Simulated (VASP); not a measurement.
# Ti12Br in VASP: notebook

Ti12Br is run at these levels: PBE+D3(BJ); tasks: single point.

Program: VASP 6.6.1. These are calculated values, not measurements. Logs are shortened: lines on timing, memory, paths and dates and some standing lists are left out, and cuts for length are marked.

**1. The cell of the first run**

The cell holds a slab with vacuum, 13 atoms: a = 5.710 Å, b = 5.710 Å, c = 20.851 Å, α = 90.00°, β = 90.00°, γ = 90.00°.

**2. Single point, PBE+D3(BJ)**

Contents of INCAR:

```
SYSTEM = Ti12Br
PREC = Accurate
ENCUT = 400
EDIFF = 1E-6
ISMEAR = 0
SIGMA = 0.1
LREAL = .FALSE.
LASPH = .TRUE.
NELM = 120
ALGO = Normal
ISIF = 2
LWAVE = .FALSE.
LCHARG = .FALSE.
LDIPOL = .TRUE.
IDIPOL = 3
DIPOL = 0.5 0.5 0.299
GGA = PE
IVDW = 12
NBANDS = 88
GGA_COMPAT = .FALSE.
NELMDL = -8
```

Contents of KPOINTS:

```
Automatic mesh
0
G
  5 5 1
  0 0 0
```

Contents of POSCAR:

```
Ti12Br
1.0
    5.7099611434      0.0000000000      0.0000000000
    0.0000000000      5.7099611434      0.0000000000
    0.0000000000      0.0000000000     20.8512608826
Ti Br
12 1
Direct
    0.2500000000      0.2500000000      0.1918349218
    0.2500000000      0.7500000000      0.1918349218
    0.7500000000      0.2500000000      0.1918349218
    0.7500000000      0.7500000000      0.1918349218
    0.0000000000      0.0000000000      0.2842690987
    0.0000000000      0.5000000000      0.2842690987
    0.5000000000      0.0000000000      0.2842690987
    0.5000000000      0.5000000000      0.2842690987
    0.2500000000      0.2500000000      0.3765365043
    0.2500000000      0.7500000000      0.3765365043
    0.7500000000      0.2500000000      0.3765365043
    0.7500000000      0.7500000000      0.3765365043
    0.2500000000      0.4166666667      0.4820457112
```

Potentials or basis: VASP PAW PBE potentials, release 64 (Ti_sv, Br).

Launch:

```console
$ cat potpaw_PBE.64/Ti_sv/POTCAR potpaw_PBE.64/Br/POTCAR > POTCAR
$ mpirun -np 1 vasp_std > vasp.out
```

OUTCAR:

```text
SYSTEM = Ti12Br
   PREC = Accurate
   ENCUT = 400
   EDIFF = 1E-6
   ISMEAR = 0
   LREAL = .FALSE.
   LASPH = .TRUE.
   NELM = 120
   ISIF = 2
   GGA = PE
   IVDW = 12
   NELMDL = -8
 IVDW          = 12

 ion  position               nearest neighbor table
   1  0.250  0.250  0.192-   5 2.79   6 2.79   7 2.79   8 2.79   2 2.85   3 2.85   2 2.85   3 2.85

   2  0.250  0.750  0.192-   5 2.79   6 2.79   7 2.79   8 2.79   1 2.85   4 2.85   1 2.85   4 2.85

   3  0.750  0.250  0.192-   5 2.79   6 2.79   7 2.79   8 2.79   1 2.85   4 2.85   4 2.85   1 2.85
[... 15 lines left out ...]
  11  0.750  0.250  0.377-   5 2.79   6 2.79   7 2.79   8 2.79   9 2.85  12 2.85  12 2.85   9 2.85

  12  0.750  0.750  0.377-   5 2.79   6 2.79   7 2.79   8 2.79  10 2.85  11 2.85  11 2.85  10 2.85

  13  0.250  0.417  0.482-   9 2.40

  LATTYP: Found a simple tetragonal cell.
 ALAT       =     5.7099611434
 C/A-ratio  =     3.6517342866

  Lattice vectors:

 A1 = (   5.7099611434,   0.0000000000,   0.0000000000)
 A2 = (   0.0000000000,   5.7099611434,   0.0000000000)
 A3 = (   0.0000000000,   0.0000000000,  20.8512608826)

Analysis of symmetry for initial positions (statically):
=====================================================================
 Subroutine PRICEL returns:
 Original cell was already a primitive cell.

 Routine SETGRP: Setting up the symmetry group for a
 simple tetragonal supercell.

 Subroutine GETGRP returns: Found  2 space group operations
 (whereof  1 operations were pure point group operations)
 out of a pool of 16 trial point group operations.

The static configuration has the point symmetry C_1 .
 The point group associated with its full space group is C_1h.

Analysis of symmetry for dynamics (positions and initial velocities):
=====================================================================
 Subroutine PRICEL returns:
 Original cell was already a primitive cell.

 Routine SETGRP: Setting up the symmetry group for a
 simple tetragonal supercell.

 Subroutine GETGRP returns: Found  2 space group operations
 (whereof  1 operations were pure point group operations)
 out of a pool of 16 trial point group operations.

The dynamic configuration has the point symmetry C_1 .
 The point group associated with its full space group is C_1h.

 Subroutine INISYM returns: Found  2 space group operations
 (whereof  1 operations are pure point group operations),
 and found     1 'primitive' translations

----------------------------------------------------------------------------------------

                                     Primitive cell

  volume of cell :     679.8273

  direct lattice vectors                    reciprocal lattice vectors
     5.709961143  0.000000000  0.000000000     0.175132540  0.000000000  0.000000000
     0.000000000  5.709961143  0.000000000     0.000000000  0.175132540  0.000000000
     0.000000000  0.000000000 20.851260883     0.000000000  0.000000000  0.047958730

  length of vectors
     5.709961143  5.709961143 20.851260883     0.175132540  0.175132540  0.047958730

  position of ions in fractional coordinates (direct lattice)
     0.250000000  0.250000000  0.191834922
     0.250000000  0.750000000  0.191834922
     0.750000000  0.250000000  0.191834922
     0.750000000  0.750000000  0.191834922
     0.000000000  0.000000000  0.284269099
     0.000000000  0.500000000  0.284269099
     0.500000000  0.000000000  0.284269099
     0.500000000  0.500000000  0.284269099
     0.250000000  0.250000000  0.376536504
     0.250000000  0.750000000  0.376536504
     0.750000000  0.250000000  0.376536504
     0.750000000  0.750000000  0.376536504
     0.250000000  0.416666667  0.482045711

  ion indices of the primitive-cell ions
   primitive index   ion index
                 1           1
                 2           2
                 3           3
                 4           4
                 5           5
                 6           6
                 7           7
                 8           8
                 9           9
                10          10
                11          11
                12          12
                13          13

----------------------------------------------------------------------------------------

 KPOINTS: Automatic mesh

Automatic generation of k-mesh.
 Grid dimensions read from file:
 generate k-points for:    5    5    1

 Generating k-lattice:

  Cartesian coordinates                     Fractional coordinates (reciprocal lattice)
     0.035026508  0.000000000  0.000000000     0.200000000  0.000000000  0.000000000
     0.000000000  0.035026508  0.000000000     0.000000000  0.200000000  0.000000000
     0.000000000  0.000000000  0.047958730     0.000000000  0.000000000  1.000000000

  Length of vectors
     0.035026508  0.035026508  0.047958730

  Shift w.r.t. Gamma in fractional coordinates (k-lattice)
     0.000000000  0.000000000  0.000000000

 Subroutine IBZKPT returns following result:
 ===========================================

 Found      9 irreducible k-points:

 Following reciprocal coordinates:
            Coordinates               Weight
  0.000000  0.000000  0.000000      1.000000
  0.200000  0.000000  0.000000      2.000000
  0.000000  0.200000  0.000000      2.000000
  0.400000  0.000000  0.000000      2.000000
  0.000000  0.400000  0.000000      2.000000
  0.200000  0.200000  0.000000      4.000000
  0.400000  0.200000  0.000000      4.000000
 -0.200000  0.400000  0.000000      4.000000
  0.400000  0.400000  0.000000      4.000000
   k-points           NKPTS =      9   k-points in BZ     NKDIM =      9   number of bands    NBANDS=     88
   number of dos      NEDOS =    301   number of ions     NIONS =     13
   total plane-waves  NPLWV = 224000
   dimension x,y,z NGX =    40 NGY =   40 NGZ =  140
   dimension x,y,z NGXF=    80 NGYF=   80 NGZF=  280
   ions per type =              12   1
   NGX,Y,Z   is equivalent  to a cutoff of  11.65, 11.65, 11.16 a.u.
   NGXF,Y,Z  is equivalent  to a cutoff of  23.29, 23.29, 22.32 a.u.
 SYSTEM =  Ti12Br
   PREC   = accura    normal or accurate (medium, high low for compatibility)
   ISTART =      0    job   : 0-new  1-cont  2-samecut
   ICHARG =      2    charge: 1-file 2-atom 10-const
   ISPIN  =      1    spin polarized calculation?
   LNONCOLLINEAR =      F non collinear calculations
   LSORBIT =      F    spin-orbit coupling
   LASPH  =      T    aspherical Exc in radial PAW
   ENCUT  =  400.0 eV  29.40 Ry    5.42 a.u.   9.31  9.31 34.00*2*pi/ulx,y,z
   NELM   =    120;   NELMIN=  2; NELMDL= -8     # of ELM steps
   EDIFF  = 0.1E-05   stopping-criterion for ELM
   LREAL  =      F    real-space projection
   EDIFFG = 0.1E-04   stopping-criterion for IOM
   NSW    =      0    number of steps for IOM
   IBRION =     -1    ionic relax: 0-MD 1-quasi-New 2-CG
   NFREE  =      0    steps in history (QN), initial steepest desc. (CG)
   ISIF   =      2    stress and relaxation
   ISYM   =      2    0-nonsym 1-usesym 2-fastsym
   POTIM  = 0.5000    time-step for ionic-motion
   TEBEG  =    0.0;   TEEND  =   0.0 temperature during run
   PSTRESS=    0.0 pullay stress
   NELECT =     151.0000    total number of electrons
   NUPDOWN=      -1.0000    fix difference up-down
   EMIN   =  10.00;   EMAX   =-10.00  energy-range for DOS
   EFERMI =   0.00;   METHOD = LEGACY
   ISMEAR =     0;   SIGMA  =   0.10  broadening in eV -4-tet -1-fermi 0-gaus
   EFERMI_NEDOS =   21; number of points for ismear=-14 and -15
   IALGO  =     38    algorithm
   IMIX   =      4    mixing-type and parameters
     AMIX     =   0.40;   BMIX     =  1.00
     AMIX_MAG =   1.60;   BMIX_MAG =  1.00
  volume/ion in A,a.u.               =      52.29       352.90
  Fermi-wavevector in a.u.,A,eV,Ry     =   0.991443  1.873555 13.373963  0.982959
  Thomas-Fermi vector in A             =   2.123184
   LORBIT       =      0    0 simple, 1 ext, 2 COOP (PROOUT), +10 PAW based schemes
   GGA     = PE    functional components
   LHFCALC =     F    Hartree Fock is set to
   AEXX    =    0.0000 exact exchange contribution
   IVDW    =    12    specifies the selected vdW correction
   LEPSILON=     F    determine dielectric tensor
   LRPA    =     F    only Hartree local field effects (RPA)
 non-spin polarized calculation
 Gauss-broadening in eV      SIGMA  =   0.10
  energy-cutoff  :      400.00
  volume of cell :      679.83
 maximum number of plane-waves:     12385
 NGX is ok and might be reduce to    40
   NGX = 19   NGY = 19   NGZ = 69

 dipolmoment           0.000000      0.000000     -0.000513 electrons x Angstroem

 number of electron     150.9999939 magnetization

 dipolmoment           0.000000      0.000000      0.013445 electrons x Angstroem

 Free energy of the ion-electron system (eV)
  ---------------------------------------------------
  ext. energy  EPLUGINS =         0.00000000
  ---------------------------------------------------
  free energy    TOTEN  =       -90.80005665 eV

  energy without entropy =      -90.66406754  energy(sigma->0) =      -90.73206210

 E-fermi :   0.1925     XC(G=0):  -4.7350

 val. band max:        0.1912795038   @ k =   0.0000   0.0000   0.0000
 cond. band min:       0.1981469103   @ k =   0.4000   0.2000   0.0000
 fundamental gap:      0.0068674065
 Fermi energy:         0.1924533707

 k-point     1 :       0.0000    0.0000    0.0000
  band No.  band energies     occupation
      1     -56.6415      2.00000
      2     -56.5895      2.00000
      3     -56.5626      2.00000
      4     -56.5316      2.00000
      5     -56.5055      2.00000
      6     -56.4693      2.00000
[... 799 lines left out ...]
     86       1.0783      0.00000
     87       1.1029      0.00000
 [bands above 87 left out]

------------------------ aborting loop because EDIFF is reached ----------------------------------------

 vacuum level on the upper side and lower side of the slab       (xc-potential included)        -0.123        -0.177

 Edisp (eV)   -5.15126

 E8    (eV) :    -2.5474

  FORCE on cell =-STRESS in cart. coord.  units (eV):
  Direction    XX          YY          ZZ          XY          YZ          ZX
  --------------------------------------------------------------------------------------
  -------------------------------------------------------------------------------------
  Total      -6.71616    -6.01286     1.36661     0.00000     1.34788     0.00000
  in kB     -15.82826   -14.17075     3.22075     0.00000     3.17661     0.00000
  external pressure =       -8.93 kB  Pullay stress =        0.00 kB

 VOLUME and BASIS-vectors are now :
 -----------------------------------------------------------------------------
  energy-cutoff  :      400.00
  volume of cell :      679.83
      direct lattice vectors                 reciprocal lattice vectors
     5.709961143  0.000000000  0.000000000     0.175132540  0.000000000  0.000000000
     0.000000000  5.709961143  0.000000000     0.000000000  0.175132540  0.000000000
     0.000000000  0.000000000 20.851260883     0.000000000  0.000000000  0.047958730

 POSITION                                       TOTAL-FORCE (eV/Angst)
 -----------------------------------------------------------------------------------
      1.42749      1.42749      4.00000         0.000000     -0.053742      0.036021
      1.42749      4.28247      4.00000         0.000000      0.075058      0.005200
      4.28247      1.42749      4.00000         0.000000     -0.001814      0.013589
      4.28247      4.28247      4.00000         0.000000      0.007509      0.019318
      0.00000      0.00000      5.92737        -0.059734     -0.029424     -0.190517
      0.00000      2.85498      5.92737        -0.014723      0.030352     -0.057538
      2.85498      0.00000      5.92737         0.059734     -0.029424     -0.190517
      2.85498      2.85498      5.92737         0.014723      0.030352     -0.057538
      1.42749      1.42749      7.85126         0.000000     -0.422515     -0.550777
      1.42749      4.28247      7.85126         0.000000     -0.305180      0.342492
      4.28247      1.42749      7.85126         0.000000     -0.213323     -0.056987
      4.28247      4.28247      7.85126         0.000000      0.248700     -0.218452
      1.42749      2.37915     10.05126         0.000000      0.663451      0.905706
 -----------------------------------------------------------------------------------
    total drift:                                0.000000      0.000260      0.000343

  FREE ENERGIE OF THE ION-ELECTRON SYSTEM (eV)
  ---------------------------------------------------
  free  energy   TOTEN  =       -95.9513143295 eV

  energy  without entropy=      -95.8153252197  energy(sigma->0) =      -95.88331977

 vacuum level on the upper side and lower side of the slab         4.089         4.033
```

Wall time 20 min (1 thread of Intel Xeon Platinum 8488C (Sapphire Rapids), shared host); peak memory 0.66 GiB.

What came out:

```yaml
Free_energy: -95.9513 eV
Largest_force: 1.123 eV/Å
Band_gap_on_the_k_mesh: zero (an odd number of electrons rules out a gap without spin polarisation)
Dispersion_energy_per_atom: -0.396 eV
```

Forces on the atoms (eV/Å):
```
Ti   0.000 -0.054  0.036
Ti   0.000  0.075  0.005
Ti   0.000 -0.002  0.014
Ti   0.000  0.008  0.019
Ti  -0.060 -0.029 -0.191
Ti  -0.015  0.030 -0.058
Ti   0.060 -0.029 -0.191
Ti   0.015  0.030 -0.058
Ti   0.000 -0.423 -0.551
Ti   0.000 -0.305  0.342
Ti   0.000 -0.213 -0.057
Ti   0.000  0.249 -0.218
Br   0.000  0.663  0.906
```

Levels at points of the mesh, in eV from the Fermi level:
| k point | band 73 | band 74 | band 75 | band 76 | band 77 | band 78 |
| --- | --- | --- | --- | --- | --- | --- |
| (0.00, 0.00, 0.00) | -0.08 | -0.04 | 0.00 | 0.02 | 0.16 | 0.48 |

Caveat: an odd number of electrons without spin polarisation forces a metal; a magnetic or distorted state may lie lower.

**3. Single point, PBE+D3(BJ)**

Contents of INCAR:

```
SYSTEM = Ti12Br
PREC     = Accurate       ! precision mode
ENCUT    = 400            ! plane-wave cutoff, eV
EDIFF    = 1E-6           ! SCF threshold, eV
ISMEAR   = 0              ! smearing method
SIGMA    = 0.1            ! smearing width, eV
LREAL    = .FALSE.        ! projectors in reciprocal space
LASPH    = .TRUE.         ! aspherical terms in the spheres
NELM     = 120            ! most SCF steps
ALGO     = Normal         ! electronic algorithm
ISIF     = 2              ! what is computed and relaxed
LWAVE    = .FALSE.        ! write WAVECAR
LCHARG   = .FALSE.        ! write CHGCAR
LDIPOL   = .TRUE.       
IDIPOL   = 3            
DIPOL    = 0.5 0.5 0.299
GGA      = PE             ! functional
IVDW     = 12             ! dispersion correction
NBANDS   = 88             ! bands
GGA_COMPAT= .FALSE.      
NELMDL   = -8
```

Contents of KPOINTS:

```
regular mesh
0
G
  5 5 1
  0 0 0
```

Changes to POSCAR since step 2:

```diff
@@ -20,2 +20,2 @@
     0.7500000000      0.7500000000      0.3765365043
-    0.2500000000      0.4166666667      0.4820457112
+    0.4166666667      0.5000000000      0.4820457112
```

Potentials or basis: VASP PAW PBE potentials, release 64 (Ti_sv, Br).

Launch:

```console
$ cat potpaw_PBE.64/Ti_sv/POTCAR potpaw_PBE.64/Br/POTCAR > POTCAR
$ mpirun -np 1 vasp_std > vasp.out
```

Wall time 16 min (1 thread of Intel Xeon Platinum 8488C (Sapphire Rapids), shared host); peak memory 0.67 GiB.

Results (log left out):

```
Free energy                : -96.3015 eV
Largest force              : 0.761 eV/Å
Band gap on the k mesh     : zero (an odd number of electrons rules out a gap without spin polarisation)
Dispersion energy per atom : -0.396 eV
```

Forces in eV/Å, atoms in the order of the input:
```
Ti  -0.006 -0.038  0.034
Ti  -0.006  0.038  0.034
Ti   0.014 -0.002  0.020
Ti   0.014  0.002  0.020
Ti   0.009  0.000 -0.197
Ti  -0.021  0.000 -0.047
Ti   0.052  0.000 -0.089
Ti  -0.024  0.000 -0.252
Ti  -0.063  0.086  0.404
Ti  -0.063 -0.086  0.404
Ti  -0.068 -0.086  0.196
Ti  -0.068  0.086  0.196
Br   0.230  0.000 -0.726
```

Levels at points of the mesh, in eV from the Fermi level:
| k point | band 72 | band 73 | band 74 | band 75 | band 76 | band 77 | band 78 | band 79 | band 80 | band 81 |
| --- | --- | --- | --- | --- | --- | --- | --- | --- | --- | --- |
| (0.00, 0.00, 0.00) | -0.13 | -0.07 | -0.04 | -0.01 | 0.00 | 0.03 | 0.52 | 0.60 | 0.69 | 0.70 |

Caveat: an odd number of electrons without spin polarisation forces a metal; a magnetic or distorted state may lie lower.
